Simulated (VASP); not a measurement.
# PdPt (R-3m) in VASP: relaxation of cell and atoms with PBEsol

Aim: the relaxation of cell and atoms of PdPt with PBEsol.

Everything below comes from runs of VASP 6.6.1. Logs are shortened: lines on timing, memory, paths and dates and some standing lists are left out, and cuts for length are marked.

### 1 The cell of the first run

It takes space group R-3m (No. 166, trigonal). The conventional cell has a = 2.767 Å, b = 2.767 Å, c = 13.681 Å, α = 90.00°, β = 90.00°, γ = 120.00°. Pd (site symmetry -3m) has 6 Pd at 2.77 Å and 6 Pt at 2.78 Å within 3.6 Å. Pt (site symmetry -3m) has 6 Pt at 2.77 Å and 6 Pd at 2.78 Å within 3.6 Å.

### 2 Relaxation of cell and atoms, PBEsol

Input file INCAR:

```
SYSTEM = PdPt
PREC = Accurate ; ENCUT = 600
EDIFF = 1E-6 ; ISMEAR = 0
SIGMA = 0.1 ; LREAL = .False.
LASPH = .True. ; NELM = 100
ALGO = Normal ; ISIF = 3
LWAVE = .False. ; LCHARG = .False.
GGA = PS ; IBRION = 2
NSW = 100 ; EDIFFG = -0.005
```

Input file KPOINTS:

```
Automatic mesh
0
Gamma
  18 18 18
  0 0 0
```

Input file POSCAR:

```
PdPt
1.0
    1.3834012978      0.7987071117      4.5603668681
   -1.3834012978      0.7987071117      4.5603668681
    0.0000000000     -1.5974142233      4.5603668681
Pd Pt
1 1
Direct
    0.0000000000      0.0000000000      0.0000000000
    0.5000000000      0.5000000000      0.5000000000
```

Potentials or basis: VASP PAW PBE potentials, release 64 (Pd, Pt).

Command:

```bash
cat potpaw_PBE.64/Pd/POTCAR potpaw_PBE.64/Pt/POTCAR > POTCAR
mpirun -np 1 vasp_std > vasp.out
```

OUTCAR:

```text
SYSTEM = PdPt
   PREC = Accurate
   ENCUT = 600
   EDIFF = 1E-6
   ISMEAR = 0
   LREAL = .False.
   LASPH = .True.
   NELM = 100
   ISIF = 3
   GGA = PS
   IBRION = 2
   NSW = 100
   EDIFFG = -0.005

 ion  position               nearest neighbor table
   1  0.000  0.000  0.000-   2 2.78   2 2.78   2 2.78   2 2.78   2 2.78   2 2.78
   2  0.500  0.500  0.500-   1 2.78   1 2.78   1 2.78   1 2.78   1 2.78   1 2.78

  LATTYP: Found a trigonal (rhomboedric) cell.
 ALAT       =     4.8320469961
 COS(alpha) =     0.8360678805

  Lattice vectors:

 A1 = (   1.3834012978,   0.7987071117,   4.5603668681)
 A2 = (  -1.3834012978,   0.7987071117,   4.5603668681)
 A3 = (   0.0000000000,  -1.5974142233,   4.5603668681)

Analysis of symmetry for initial positions (statically):
=====================================================================
 Subroutine PRICEL returns:
 Original cell was already a primitive cell.

 Routine SETGRP: Setting up the symmetry group for a
 trigonal (rhombohedral) supercell.

 Subroutine GETGRP returns: Found 12 space group operations
 (whereof 12 operations were pure point group operations)
 out of a pool of 12 trial point group operations.

The static configuration has the point symmetry D_3d.

Analysis of symmetry for dynamics (positions and initial velocities):
=====================================================================
 Subroutine PRICEL returns:
 Original cell was already a primitive cell.

 Routine SETGRP: Setting up the symmetry group for a
 trigonal (rhombohedral) supercell.

 Subroutine GETGRP returns: Found 12 space group operations
 (whereof 12 operations were pure point group operations)
 out of a pool of 12 trial point group operations.

The dynamic configuration has the point symmetry D_3d.

 Subroutine INISYM returns: Found 12 space group operations
 (whereof 12 operations are pure point group operations),
 and found     1 'primitive' translations

----------------------------------------------------------------------------------------

                                     Primitive cell

  volume of cell :      30.2334

  direct lattice vectors                    reciprocal lattice vectors
     1.383401298  0.798707112  4.560366868     0.361428026  0.208670568  0.073093535
    -1.383401298  0.798707112  4.560366868    -0.361428026  0.208670568  0.073093535
     0.000000000 -1.597414223  4.560366868     0.000000000 -0.417341136  0.073093535

  length of vectors
     4.832046996  4.832046996  4.832046996     0.423693626  0.423693626  0.423693626

  position of ions in fractional coordinates (direct lattice)
     0.000000000  0.000000000  0.000000000
[... 103 lines left out ...]
   GGA     = PS    functional components
   LHFCALC =     F    Hartree Fock is set to
   AEXX    =    0.0000 exact exchange contribution
   IVDW    =     0    specifies the selected vdW correction
   LEPSILON=     F    determine dielectric tensor
   LRPA    =     F    only Hartree local field effects (RPA)
 conjugate gradient relaxation of ions
 non-spin polarized calculation
 Gauss-broadening in eV      SIGMA  =   0.10
  energy-cutoff  :      600.00
  volume of cell :       30.23
 maximum number of plane-waves:      1036
   NGX = 19   NGY = 19   NGZ = 19

--------------------------------------- Ionic step        1  -------------------------------------------

 number of electron      20.0000000 magnetization

 Free energy of the ion-electron system (eV)
  ---------------------------------------------------
  ext. energy  EPLUGINS =         0.00000000
  ---------------------------------------------------
  free energy    TOTEN  =       -13.00124417 eV

  energy without entropy =      -12.98260458  energy(sigma->0) =      -12.99192437

------------------------ aborting loop because EDIFF is reached ----------------------------------------

  FORCE on cell =-STRESS in cart. coord.  units (eV):
  Direction    XX          YY          ZZ          XY          YZ          ZX
  --------------------------------------------------------------------------------------
  -------------------------------------------------------------------------------------
  Total       -1.1084973     -1.1084973     -1.2110940     -0.0000000     -0.0000000     -0.0000000
  in kB      -58.7433172    -58.7433172    -64.1802891     -0.0000000     -0.0000000     -0.0000000
  external PRESSURE =     -60.5556412 kB  Pullay stress =       0.0000000 kB
[... 167 lines left out ...]
--------------------------------------- Ionic step        6  -------------------------------------------

 number of electron      20.0000000 magnetization

 Free energy of the ion-electron system (eV)
  ---------------------------------------------------
  ext. energy  EPLUGINS =         0.00000000
  ---------------------------------------------------
  free energy    TOTEN  =       -13.01640733 eV

  energy without entropy =      -12.99875383  energy(sigma->0) =      -13.00758058

 E-fermi :  10.5788     XC(G=0): -13.5860

 val. band max:       10.5775300000   @ k =  -0.1111  -0.1111   0.0556
 cond. band min:      10.5792671135   @ k =   0.2222   0.2222   0.1111
 fundamental gap:      0.0017371136
 Fermi energy:        10.5787663220

 k-point     1 :       0.0000    0.0000    0.0000
  band No.  band energies     occupation
      1       1.3841      2.00000
      2       4.2896      2.00000
      3       6.9026      2.00000
      4       6.9026      2.00000
      5       7.2256      2.00000
      6       7.4433      2.00000
      7       7.4433      2.00000
      8       9.1480      2.00000
      9       9.1480      2.00000
     10      10.5981      0.78432
     11      10.5981      0.78432
     12      10.6885      0.12080
     13      17.2497      0.00000
     14      25.5744      0.00000
[... 377 lines left out ...]
      1       3.4249      2.00000
      2       5.4679      2.00000
      3       6.1786      2.00000
      4       6.4496      2.00000
      5       7.3633      2.00000
      6       7.6550      2.00000
      7       7.9419      2.00000
      8       8.5035      2.00000
      9       8.7387      2.00000
     10       9.6970      2.00000
     11      10.1994      2.00000
     12      15.4648      0.00000
     13      17.8915      0.00000
     14      23.5413      0.00000

 [... further k-points ...]

------------------------ aborting loop because EDIFF is reached ----------------------------------------

  FORCE on cell =-STRESS in cart. coord.  units (eV):
  Direction    XX          YY          ZZ          XY          YZ          ZX
  --------------------------------------------------------------------------------------
  -------------------------------------------------------------------------------------
  Total        0.0027924      0.0027924      0.0017481     -0.0000000      0.0000000      0.0000000
  in kB        0.1518863      0.1518863      0.0950817     -0.0000000      0.0000000      0.0000000
  external PRESSURE =       0.1329514 kB  Pullay stress =       0.0000000 kB
[... 17 lines left out ...]
  FREE ENERGIE OF THE ION-ELECTRON SYSTEM (eV)
  ---------------------------------------------------
  free  energy   TOTEN  =       -13.0164073348 eV

  energy  without entropy=      -12.9987538253  energy(sigma->0) =      -13.00758058

 reached required accuracy - stopping structural energy minimisation
```

It took 15 min on 1 thread of Intel Xeon 6975P-C (Granite Rapids), shared host; peak memory 0.57 GiB.

What came out:

```
Free energy                           : -13.0164 eV
Relaxed volume                        : 14.73 Å³/atom
Relaxed cell                          : a = 4.778 Å, b = 4.778 Å, c = 4.778 Å, α = 33.41°, β = 33.41°, γ = 33.41°
Space group after relaxing (to 0.1 Å) : R-3m (No. 166)
Energy gained by relaxing             : 7.6 meV/atom
Ionic steps                           : 6
Pressure after relaxing               : 0.0 GPa
Band gap on the k mesh                : zero (bands 10 and 11 overlap by 1.65 eV)
```

Step by step:
| step | energy change (eV) | largest force (eV/Å) | pressure (GPa) | volume (Å³) |
| --- | --- | --- | --- | --- |
| 1 | 0.0000 | 0.0000 | -6.06 | 30.23 |
| 2 | 0.0667 | 0.0000 | 16.84 | 27.80 |
| 3 | -0.0150 | 0.0000 | -0.12 | 29.47 |
| 4 | -0.0150 | 0.0000 | 0.01 | 29.46 |
| 5 | -0.0152 | 0.0000 | 0.01 | 29.46 |
| 6 | -0.0152 | 0.0000 | 0.01 | 29.46 |

Final structure:
```
Pd Pt
1.0
     1.37353    0.79301    4.50713
    -1.37353    0.79301    4.50713
     0.00000   -1.58602    4.50713
Pd Pt
1 1
Direct
  0.00000 0.00000 0.00000
  0.50000 0.50000 0.50000
```

Levels at points of the mesh, in eV from the Fermi level:
```
           k point  band 8  band 9  band 10  band 11  band 12  band 13
(0.00, 0.00, 0.00)   -1.43   -1.43     0.02     0.02     0.11     6.67
(0.50, 0.00, 0.00)   -1.87   -0.04     0.36     2.98     3.67     8.30
(0.50, 0.50, 0.00)    0.07    0.12     0.43     0.48     2.51     6.39
(0.50, 0.50, 0.50)   -2.72   -1.31    -1.31    -1.18    -1.18    13.46
```

Caveat: the PAW data sets were made with another functional, which shifts forces and pressure a little; spin-orbit coupling is left out, which moves the levels of the heavy elements.
